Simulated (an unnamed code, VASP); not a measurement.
# Al2O3 (glassy Al2O3) in two plane-wave programs

One calculation is typed for both programs; each brings its own data sets. How far apart do they land? Of the first pair: The structure shown is the start of the unnamed-code relaxation below; VASP solves that cell, so the two are compared at the walk's first step.

Method: plane waves, with VASP 6.6.1 beside it; PBE, in the unnamed code.

### Step 1. Set-up

The cell holds 180 atoms: 72 Al and 108 O. Its edges and angles: a = 12.596 Å, b = 12.596 Å, c = 12.596 Å, α = 90.0°, β = 90.0°, γ = 90.0°. As first built, before any earlier steps moved the atoms or strained the cell (in the runner's words): 180 atoms (72 Al, 108 O) placed at random at 3.05 g/cm^3, melted at 4500 K for 20 ps at fixed volume with the Morse and Coulomb pair potential with partial charges (Pedone, Malavasi, Menziani, Cormack and Segre, J. Phys. Chem. B 110, 11780 (2006)). Quenched from 4500 K to 300 K at 20 K/ps and fixed volume, held 5 ps. The density is a measured one.

### Step 2. The unnamed code: relaxation, PBE

The unnamed code runs on its default PAW (the set named soft_2) files.

The two programs are compared at the cell with which this relaxation starts, whose forces are those of its first step.

File input.yaml:

```yaml
crystal:
  lattice:
    - [12.5958, 0.0, 0.0]
    - [0.0, 12.5958, 0.0]
    - [0.0, 0.0, 12.5958]
  atoms:
    - { symbol: Al, position: [0.09844, 0.35257, 0.8387] }
    - { symbol: Al, position: [0.63482, 0.66544, 0.25388] }
    - { symbol: Al, position: [0.86758, 0.36187, 0.7569] }
    - { symbol: Al, position: [0.92127, 0.41456, 0.98736] }
    - { symbol: Al, position: [0.47199, 0.66721, 0.40301] }
    - { symbol: Al, position: [0.22901, 0.5698, 0.77552] }
    - { symbol: Al, position: [0.94924, 0.81588, 0.67912] }
    - { symbol: Al, position: [0.31596, 0.52431, 0.01444] }
    - { symbol: Al, position: [0.53604, 0.65996, 0.96498] }
    - { symbol: Al, position: [0.82184, 0.52958, 0.31438] }
    - { symbol: Al, position: [0.21902, 0.123, 0.81561] }
    - { symbol: Al, position: [0.31332, 0.93582, 0.12234] }
    - { symbol: Al, position: [0.99822, 0.14109, 0.72606] }
    - { symbol: Al, position: [0.1506, 0.92797, 0.95966] }
    - { symbol: Al, position: [0.43311, 0.25217, 0.78411] }
    - { symbol: Al, position: [0.09677, 0.42427, 0.51597] }
    - { symbol: Al, position: [0.44478, 0.07908, 0.53462] }
    - { symbol: Al, position: [0.5131, 0.41166, 0.97793] }
    - { symbol: Al, position: [0.80821, 0.58622, 0.67625] }
    - { symbol: Al, position: [0.92797, 0.06018, 0.47744] }
    - { symbol: Al, position: [0.69168, 0.52859, 0.85164] }
    - { symbol: Al, position: [0.10083, 0.62934, 0.43104] }
    - { symbol: Al, position: [0.6795, 0.186, 0.77958] }
    - { symbol: Al, position: [0.79049, 0.16323, 0.5982] }
    - { symbol: Al, position: [0.58165, 0.85669, 0.10955] }
    - { symbol: Al, position: [0.60167, 0.39572, 0.67707] }
    - { symbol: Al, position: [0.18034, 0.76117, 0.63149] }
    - { symbol: Al, position: [0.91103, 0.93986, 0.89069] }
    - { symbol: Al, position: [0.89529, 0.74541, 0.35128] }
    - { symbol: Al, position: [0.42914, 0.16404, 0.18941] }
[... 144 atom lines left out ...]
    - { symbol: O, position: [0.20658, 0.89103, 0.39632] }
    - { symbol: O, position: [0.8942, 0.71165, 0.21624] }
    - { symbol: O, position: [0.4678, 0.84475, 0.19663] }
    - { symbol: O, position: [0.98504, 0.09097, 0.15403] }
    - { symbol: O, position: [0.00287, 0.9348, 0.99709] }
    - { symbol: O, position: [0.06912, 0.8403, 0.60198] }
kpoints:
  mp_grid: { grid: [1, 1, 1] }
hamiltonian:
  xc: pbe
scf:
  occupations: { method: gaussian, width: 0.025 }
output:
  forces: true
relax:
  f_tol: 0.05
  max_steps: 150
  cell: {}
```

Launch:

```
$ dft run input.yaml --threads 4 --pin off --max-ram 8192MiB --backend cpu --events-out ev --progress --plain --runs-dir out
```

Numbers of over 12 decimals in the logs are rounded to 6 here.

What it wrote:

```text
Engine: dft, aarch64-unknown-linux-gnu
Pseudopotentials: kind: paw
Pseudopotential: Al, paw, valence charge 3, recommended cutoff 420 eV (normal), Al.paw
Pseudopotential: O, paw, valence charge 6, recommended cutoff 420 eV (normal), O.paw
Functional definition: PBE
  parameter kappa = 0.804
  parameter beta = 0.066725
  exchange = pbe_x(kappa = kappa, mu = beta*pi^2/3)
  correlation = pbe_c(beta = beta)
Crystal: 180 atoms, lattice volume = 1998.376 Å³
Basis set: ecut = 420 eV, 39127 PW (Γ), exchange–correlation on 180×180×180 points (8 copies of the dense FFT grid, shifted against one another)
Bands: 612, of which v1, the nominal top of the filled ones, is band 432 counted from 1 (431 counted from 0)
Symmetry: 1 space group operations
Space group: P1 (ITA 1), of the structure as read, at distance tolerance 1.3e-4 Å
k-points: 1
Non-local potential: Al, projectors of the file, l = 0: 2, l = 1: 2, l = 2: 1
Non-local potential: O, projectors of the file, l = 0: 2, l = 1: 2, l = 2: 1
PAW form: soft (Blöchl's): semilocal exchange-correlation on the pseudo side does not see the compensation charge
PAW one-centre angular grid: Al, 110 points (default); XC on 64 Gauss nodes
PAW one-centre angular grid: O, 110 points (default); XC on 64 Gauss nodes
Initial density: superposition of atomic densities (neutral atoms: chi_scale 0, normalization atom), corrected by the library's trained network
Initial wavefunctions: pseudopotential atomic-orbital guess
Functional: x = pbe(κ = 0.804, μ = 0.219515), c = pbe(β = 0.066725)
SCF iter   1: F=—  HF=-100217.537183 eV  |F-HF|=—  |Δ(HF+E_count)|=         —  Δρ=2.47e-3  dr2=1.90e-1  ethr=1.77e-3  ⟨swp⟩=6.0  Hψ=2744  notcnv=0  defer=77
preconditioner: auto → Resta (q_TF=auto, 2.372 Å⁻¹)  ε∞=3.5  [insulator: Δε(μ)=3.055 eV  Ē_g=15.534 eV  σ=0.025 eV  W_gap=1.00  n_scr=460 (ndim 8)  ℏωp=24.4 eV  f_vac=0.036  D(μ)=0.00/eV (n_scr^D=0)  ε∞_Penn≈3.5]
SCF iter   2: F=—  HF=-100217.512059 eV  |F-HF|=—  |Δ(HF+E_count)|=   2.51e-2  Δρ=1.34e-3  dr2=4.52e-2  ethr=2.20e-5  ⟨swp⟩=2.0  Hψ=1143  notcnv=0  defer=173
SCF iter   3: F=—  HF=-100217.513607 eV  |F-HF|=—  |Δ(HF+E_count)|=   1.55e-3  Δρ=5.96e-4  dr2=1.21e-2  ethr=5.23e-6  ⟨swp⟩=2.0  Hψ=787  notcnv=0  defer=173
SCF iter   4: F=—  HF=-100217.512641 eV  |F-HF|=—  |Δ(HF+E_count)|=   9.66e-4  Δρ=1.84e-4  dr2=7.09e-4  ethr=1.40e-6  ⟨swp⟩=2.0  Hψ=790  notcnv=0  defer=173
SCF iter   5: F=—  HF=-100217.512790 eV  |F-HF|=—  |Δ(HF+E_count)|=   1.49e-4  Δρ=1.28e-4  dr2=2.55e-4  ethr=8.20e-8  ⟨swp⟩=2.0  Hψ=827  notcnv=0  defer=173
SCF iter   6: F=—  HF=-100217.512751 eV  |F-HF|=—  |Δ(HF+E_count)|=   3.83e-5  Δρ=2.53e-5  dr2=1.35e-5  ethr=2.95e-8  ⟨swp⟩=2.0  Hψ=817  notcnv=0  defer=173
SCF iter   7: F=—  HF=-100217.512956 eV  |F-HF|=—  |Δ(HF+E_count)|=   2.04e-4  Δρ=1.21e-5  dr2=2.45e-6  ethr=1.56e-9  ⟨swp⟩=2.0  Hψ=1044  notcnv=0  defer=173
SCF iter   8: F=—  HF=-100217.512957 eV  |F-HF|=—  |Δ(HF+E_count)|=   1.64e-6  Δρ=6.84e-6  dr2=7.77e-7  ethr=2.84e-10  ⟨swp⟩=2.0  Hψ=870  notcnv=0  defer=173
SCF iter   9: F=-100217.512958 eV  HF=-100217.512958 eV  |F-HF|=2.61e-8  |Δ(HF+E_count)|=   1.65e-7  Δρ=1.59e-6  dr2=4.66e-8  ethr=1.16e-11  ⟨swp⟩=2.0  Hψ=1854  notcnv=0
SCF 1 converged in 9 iterations: F = -100217.512958 eV  dr2 = 4.66e-8
  greatest PAW one-centre occupation: 0.866 electrons in one spin orbital (limit 2), on the O atom at site 136 (counted from 0), in its partial waves of l = 0
relax step   1: F+E_penalty+E_count = -100217.51295754 eV  Δ(F+E_penalty+E_count) = +0.000e0 eV  max|allowed force component| = 3.141e0 eV/Å  Δτ_max = 0.0000 Å  P = +4.442 GPa  Ω = 1998.376 Å³  (9 SCF iters, dr2 threshold 1.00e-7 eV, accepted)
Crystal: 180 atoms, lattice volume = 2011.593 Å³
Basis set: ecut = 420 eV, 39279 PW (Γ), exchange–correlation on 180×180×180 points (8 copies of the dense FFT grid, shifted against one another)
Initial density: handed on by an earlier stage of this run
Initial wavefunctions: those handed on with the density
iter 1 solved again at ethr=1.76e-4 eV; its pass at ethr=3.10e-3 eV (dr2=1.52e0 eV) is discarded
SCF iter   1: F=—  HF=-100224.088864 eV  |F-HF|=—  |Δ(HF+E_count)|=         —  Δρ=8.75e-3  dr2=1.53e0  ethr=1.76e-4  ⟨swp⟩=7.0  Hψ=3063  notcnv=0
preconditioner: auto → Resta (q_TF=auto, 2.370 Å⁻¹)  ε∞=3.5  [insulator: Δε(μ)=3.023 eV  Ē_g=15.490 eV  σ=0.025 eV  W_gap=1.00  n_scr=460 (ndim 8)  ℏωp=24.3 eV  f_vac=0.039  D(μ)=0.00/eV (n_scr^D=0)  ε∞_Penn≈3.5]
SCF iter   2: F=—  HF=-100223.724179 eV  |F-HF|=—  |Δ(HF+E_count)|=   3.65e-1  Δρ=4.39e-3  dr2=3.89e-1  ethr=1.76e-4  ⟨swp⟩=5.0  Hψ=1130  notcnv=0
SCF iter   3: F=—  HF=-100223.642787 eV  |F-HF|=—  |Δ(HF+E_count)|=   8.14e-2  Δρ=2.10e-3  dr2=6.93e-2  ethr=4.50e-5  ⟨swp⟩=2.0  Hψ=1033  notcnv=0  defer=173
[...]
- { symbol: O, position: [0.449046, 0.531819, 0.964103] }
    - { symbol: O, position: [0.187480, 0.992511, 0.075735] }
    - { symbol: O, position: [0.660080, 0.860475, 0.758356] }
    - { symbol: O, position: [0.784517, 0.245808, 0.479949] }
    - { symbol: O, position: [0.906475, 0.283256, 0.044420] }
    - { symbol: O, position: [0.854152, 0.888397, 0.639350] }
    - { symbol: O, position: [0.305895, 0.174190, 0.091322] }
    - { symbol: O, position: [0.914072, 0.473645, 0.699161] }
    - { symbol: O, position: [0.433760, 0.299390, 0.926565] }
    - { symbol: O, position: [0.993694, 0.280574, 0.778874] }
    - { symbol: O, position: [0.194613, 0.793552, 0.935234] }
    - { symbol: O, position: [0.267881, 0.804094, 0.155781] }
    - { symbol: O, position: [0.989546, 0.388927, 0.433680] }
    - { symbol: O, position: [0.810522, 0.637116, 0.417741] }
    - { symbol: O, position: [0.871770, 0.514204, 0.067250] }
    - { symbol: O, position: [0.381948, 0.014663, 0.422317] }
    - { symbol: O, position: [0.123146, 0.466918, 0.184663] }
    - { symbol: O, position: [0.782162, 0.936221, 0.930045] }
    - { symbol: O, position: [0.359727, 0.674442, 0.314099] }
    - { symbol: O, position: [0.675059, 0.783554, 0.171933] }
    - { symbol: O, position: [0.607418, 0.701440, 0.384969] }
    - { symbol: O, position: [0.072685, 0.673637, 0.097363] }
    - { symbol: O, position: [0.201742, 0.245002, 0.890797] }
    - { symbol: O, position: [0.490802, 0.477286, 0.663137] }
[...]
- { symbol: O, position: [0.942241, 0.541592, 0.262624] }
    - { symbol: O, position: [0.494794, 0.751728, 0.652399] }
    - { symbol: O, position: [0.205327, 0.886521, 0.396567] }
    - { symbol: O, position: [0.880421, 0.727332, 0.224137] }
    - { symbol: O, position: [0.467647, 0.843590, 0.201816] }
    - { symbol: O, position: [1.009599, 0.093607, 0.146996] }
    - { symbol: O, position: [0.0066287, 0.925074, 0.993192] }
    - { symbol: O, position: [0.069229, 0.839646, 0.606812] }
```

Elapsed: 12 min, on 4 threads of Arm Neoverse N1, shared host; peak memory 3.2 GiB.

The column dr2 measures how far the density is from self-consistency, as an energy; F and HF (Harris–Foulkes) agree once it is small.

### Step 3. VASP: single point, PBE, start cell, pair 1

The same cell, functional, mesh and smearing now go to VASP, with its own data sets.

Lines of VASP's logs that name or quote its potential files are left out.

File INCAR:

```
SYSTEM = Al2O3
PREC = Accurate
ENCUT = 520
EDIFF = 1E-06
NELM = 120
ISMEAR = 0
SIGMA = 0.025
LREAL = Auto
ALGO = Normal
GGA = PE
NBANDS = 558
LORBIT = 11
LWAVE = .FALSE.
LCHARG = .FALSE.
ISIF = 2
LASPH = .TRUE.
GGA_COMPAT = .FALSE.
EFERMI = MIDGAP
```

File POSCAR:

```
Al2O3
1.0
   12.5958000000      0.0000000000      0.0000000000
    0.0000000000     12.5958000000      0.0000000000
    0.0000000000      0.0000000000     12.5958000000
Al O
72 108
Direct
    0.0984375744      0.3525699043      0.8387002017
    0.6348227187      0.6654360977      0.2538782769
    0.8675828451      0.3618666540      0.7569030947
    0.9212674066      0.4145588212      0.9873608663
    0.4719906636      0.6672065292      0.4030073517
    0.2290128456      0.5698010448      0.7755204116
    0.9492370473      0.8158830721      0.6791231998
    0.3159624637      0.5243096905      0.0144413217
    0.5360437606      0.6599580813      0.9649803903
    0.8218374379      0.5295812890      0.3143825720
    0.2190174503      0.1230013179      0.8156131409
    0.3133187253      0.9358198765      0.1223423681
    0.9982216294      0.1410867114      0.7260594801
    0.1505978183      0.9279680528      0.9596611569
    0.4331126248      0.2521713587      0.7841105765
    0.0967703520      0.4242684069      0.5159735785
    0.4447831817      0.0790819162      0.5346226520
    0.5130996046      0.4116610299      0.9779291510
    0.8082138491      0.5862192159      0.6762492259
    0.9279680528      0.0601787898      0.4774369234
    0.6916829419      0.5285888947      0.8516410232
    0.1008272599      0.6293367630      0.4310405056
    0.6794963400      0.1859985074      0.7795773194
    0.7904936566      0.1632290128      0.5981993998
    0.5816462630      0.8566903253      0.1095523905
    0.6016688102      0.3957192080      0.6770669588
    0.1803378904      0.7611664206      0.6314882739
    0.9110338367      0.9398609060      0.8906937233
    0.8952904937      0.7454071992      0.3512837613
    0.4291430477      0.1640388066      0.1894123438
[... 144 atom lines left out ...]
    0.2065767954      0.8910271678      0.3963225837
    0.8942028295      0.7116499151      0.2162387462
    0.4677987901      0.8447498372      0.1966290351
    0.9850426333      0.0909668302      0.1540275330
    0.0028739739      0.9348036647      0.9970863304
    0.0691182775      0.8403039108      0.6019784373
```

File KPOINTS:

```
Automatic mesh
0
Gamma
1 1 1
0 0 0
```

PAW data sets: Al and O (PBE family, release 64).

Launch:

```
$ export OMP_NUM_THREADS=3
$ mpirun -np 1 vasp_gam
```

What it wrote:

```text
[banner, memory and clock lines left out]
running    1 mpi-ranks, on    1 nodes
[...]
Offloading initialized ...    1 GPUs detected
[...]
LDA part: xc-table for (Slater+PW92), standard interpolation
 POSCAR, INCAR and KPOINTS ok, starting setup
[...]
entering main loop
       N       E                     dE             d eps       ncg     rms          rms(c)
DAV:   1     0.734055976643E+04    0.73406E+04   -0.50648E+05  1132   0.153E+03
DAV:   2    -0.855584902437E+03   -0.81961E+04   -0.79039E+04  1378   0.363E+02
DAV:   3    -0.149773361123E+04   -0.64215E+03   -0.63748E+03  1312   0.106E+02
DAV:   4    -0.150939013862E+04   -0.11657E+02   -0.11608E+02  1312   0.158E+01
[...]
DAV:  17    -0.131096781938E+04    0.35266E-05   -0.88194E-05  1296   0.165E-02    0.101E-02
DAV:  18    -0.131096781971E+04   -0.33298E-06   -0.13841E-05  1312   0.634E-03    0.856E-03
DAV:  19    -0.131096781894E+04    0.77683E-06   -0.53827E-06  1248   0.543E-03
   1 F= -.13109678E+04 E0= -.13109678E+04  d E =0.000000E+00
```

OUTCAR, selected parts (step 3):

```text
  FREE ENERGIE OF THE ION-ELECTRON SYSTEM (eV)
  ---------------------------------------------------
  free  energy   TOTEN  =     -1310.9678189355 eV

  energy  without entropy=    -1310.9678189355  energy(sigma->0) =    -1310.96781894

[... 1 further part left out ...]
```

The run ends at a pressure of 4.42 GPa, with forces up to 3.8 eV/Å.

### Step 4. Differences

Known differences besides the potentials themselves: the cutoff is 420 eV in the unnamed code and 520 eV in VASP (PREC = Accurate, projectors in real space). Total energies have different zeros and are not compared.

Forces on 9 of the 180 atoms, those with the largest forces and the largest differences (eV/Å; atoms numbered as in POSCAR):

```
atom         unnamed x, y, z            VASP x, y, z
Al14   -2.973, -1.368, 1.568   -3.008, -1.422, 1.610
Al26   1.256, -0.349, -0.537   1.302, -0.395, -0.531
Al44   1.251, -2.578, -1.966   1.247, -2.585, -1.949
 O76     0.750, 3.140, 0.362     0.759, 3.177, 0.373
 O83  -2.625, -1.730, -1.507  -2.656, -1.764, -1.534
O118    1.222, 1.947, -2.712    1.244, 1.981, -2.757
O160   1.624, -0.909, -2.884   1.642, -0.930, -2.911
O164   -0.403, -1.230, 1.357   -0.422, -1.279, 1.401
O167    1.568, -2.897, 1.851    1.600, -2.946, 1.876
```

The forces differ by 17 meV/Å r.m.s., which is 1.7 % of the r.m.s. force of 0.972 eV/Å (both taken over all components).

### Step 5. The unnamed code: relaxation, PBE

This run makes the geometry at which the two programs are then compared. The cell compared in this pair holds 2014.42 Å³, against 1998.38 Å³ for the pair before.

The structure compared here is the end of the unnamed-code relaxation.

This is the run of step 2 again, met here at its other cell.

### Step 6. VASP: single point, PBE, relaxed cell, pair 2

The same cell, functional, mesh and smearing now go to VASP, with its own data sets.

INCAR: that of step 3 with these lines changed.

```diff
@@ -2,3 +2,3 @@
 PREC = Accurate
-ENCUT = 520
+ENCUT = 600
 EDIFF = 1E-06
```

File POSCAR:

```
Al2O3
1.0
   12.8068210000     -0.1021250000      0.1420290000
   -0.1021250000     12.5374300000     -0.0219220000
    0.1420290000     -0.0219220000     12.5483060000
Al O
72 108
Direct
    0.1080800000      0.3448700000      0.8362500000
    0.6281600000      0.6695300000      0.2448300000
    0.8701500000      0.3545000000      0.7595500000
    0.9275300000      0.4141200000      0.9848200000
    0.4697300000      0.6595900000      0.4026800000
    0.2288200000      0.5715100000      0.7743900000
    0.9489400000      0.8046600000      0.6787700000
    0.3195600000      0.5394400000      0.0097500000
    0.5345300000      0.6598700000      0.9593600000
    0.8144200000      0.5323100000      0.3229000000
    0.2326500000      0.1242900000      0.8114300000
    0.3069900000      0.9355600000      0.1203700000
    0.0043300000      0.1429400000      0.7291200000
    0.1421600000      0.9285800000      0.9550500000
    0.4329100000      0.2476100000      0.7889500000
    0.1153200000      0.4091000000      0.4883700000
    0.4450700000      0.0824000000      0.5305500000
    0.5139700000      0.4094700000      0.9721200000
    0.8148500000      0.5837700000      0.6860300000
    0.9296600000      0.0576600000      0.4855300000
    0.6774200000      0.5392900000      0.8490400000
    0.1066000000      0.6274300000      0.4424600000
    0.6746300000      0.1853900000      0.7746400000
    0.7894500000      0.1579600000      0.5955900000
    0.5720900000      0.8605100000      0.1066900000
    0.5999700000      0.3996000000      0.6927300000
    0.1818700000      0.7635300000      0.6358300000
    0.9123500000      0.9427000000      0.8865000000
    0.8922300000      0.7478100000      0.3620900000
    0.4125700000      0.1489100000      0.1873000000
[... 144 atom lines left out ...]
    0.2053300000      0.8865200000      0.3965700000
    0.8804200000      0.7273300000      0.2241400000
    0.4676500000      0.8435900000      0.2018200000
    0.0096000000      0.0936100000      0.1470000000
    0.0066300000      0.9250700000      0.9931900000
    0.0692300000      0.8396500000      0.6068100000
```

KPOINTS is that of step 3.

What it wrote:

```text
[... set-up lines as in an earlier step ...]
 entering main loop
       N       E                     dE             d eps       ncg     rms          rms(c)
DAV:   1     0.787184240365E+04    0.78718E+04   -0.54683E+05  1140   0.171E+03
DAV:   2    -0.790773006845E+03   -0.86626E+04   -0.83340E+04  1370   0.378E+02
DAV:   3    -0.149982514076E+04   -0.70905E+03   -0.70369E+03  1312   0.112E+02
DAV:   4    -0.151322050451E+04   -0.13395E+02   -0.13339E+02  1312   0.169E+01
[...]
DAV:  17    -0.132277318519E+04    0.67880E-05   -0.10525E-04  1296   0.179E-02    0.133E-02
DAV:  18    -0.132277318417E+04    0.10262E-05   -0.16266E-05  1320   0.750E-03    0.883E-03
DAV:  19    -0.132277318349E+04    0.67953E-06   -0.98762E-06  1304   0.657E-03
   1 F= -.13227732E+04 E0= -.13227732E+04  d E =0.000000E+00
```

From OUTCAR (step 6):

```text
  FREE ENERGIE OF THE ION-ELECTRON SYSTEM (eV)
  ---------------------------------------------------
  free  energy   TOTEN  =     -1322.7731834864 eV

  energy  without entropy=    -1322.7731834864  energy(sigma->0) =    -1322.77318349
```

The run ends at a pressure of -0.33 GPa, with forces up to 0.044 eV/Å.

### Step 7. Side by side

What differs besides the data sets and the points named for the pairs above, as far as they apply: the cutoff is 420 eV in the unnamed code and 600 eV in VASP (PREC = Accurate, projectors in real space). Total energies have different zeros and are not compared.

Both answers:

```
              quantity  unnamed  VASP  difference
        pressure (GPa)    0.00  -0.33       +0.33
gap on the k mesh (eV)   3.416  3.406      +0.010
```

The largest component of a force difference here is 36 meV/Å. A gap on the mesh is an upper bound, since the band edges may lie between its points.

### Step 8. Summary of results

```json
{"r.m.s. force difference (single point, PBE, start cell, pair 1)": "1.7 % of the r.m.s. force", "difference in gap on the k mesh (single point, PBE, relaxed cell, pair 2)": "0.010 eV", "r.m.s. force difference (single point, PBE, relaxed cell, pair 2)": "9.2 meV/Å"}
```

In words: The r.m.s. force difference is 9.2 meV/Å (single point, PBE, relaxed cell, pair 2), within the 12 meV/Å picked in this series as the mark of a large difference. How closely two codes agree says nothing of how well the functional describes the real material.

[Lines on the potential files, build, host, timing and source positions are cut from VASP's logs without a mark.]

[Logs are printed without paths, hosts, clocks, repeated set-up lines and the standing remarks that a program may print on its own settings, such as how far it seeks lower states.]

[Hosts, paths, dates, database ids (printed as entryN), source tags and the programs' standing remarks are cut or masked in the printed files.]

[VASP runs that did not converge can be left out without a line of their own.]
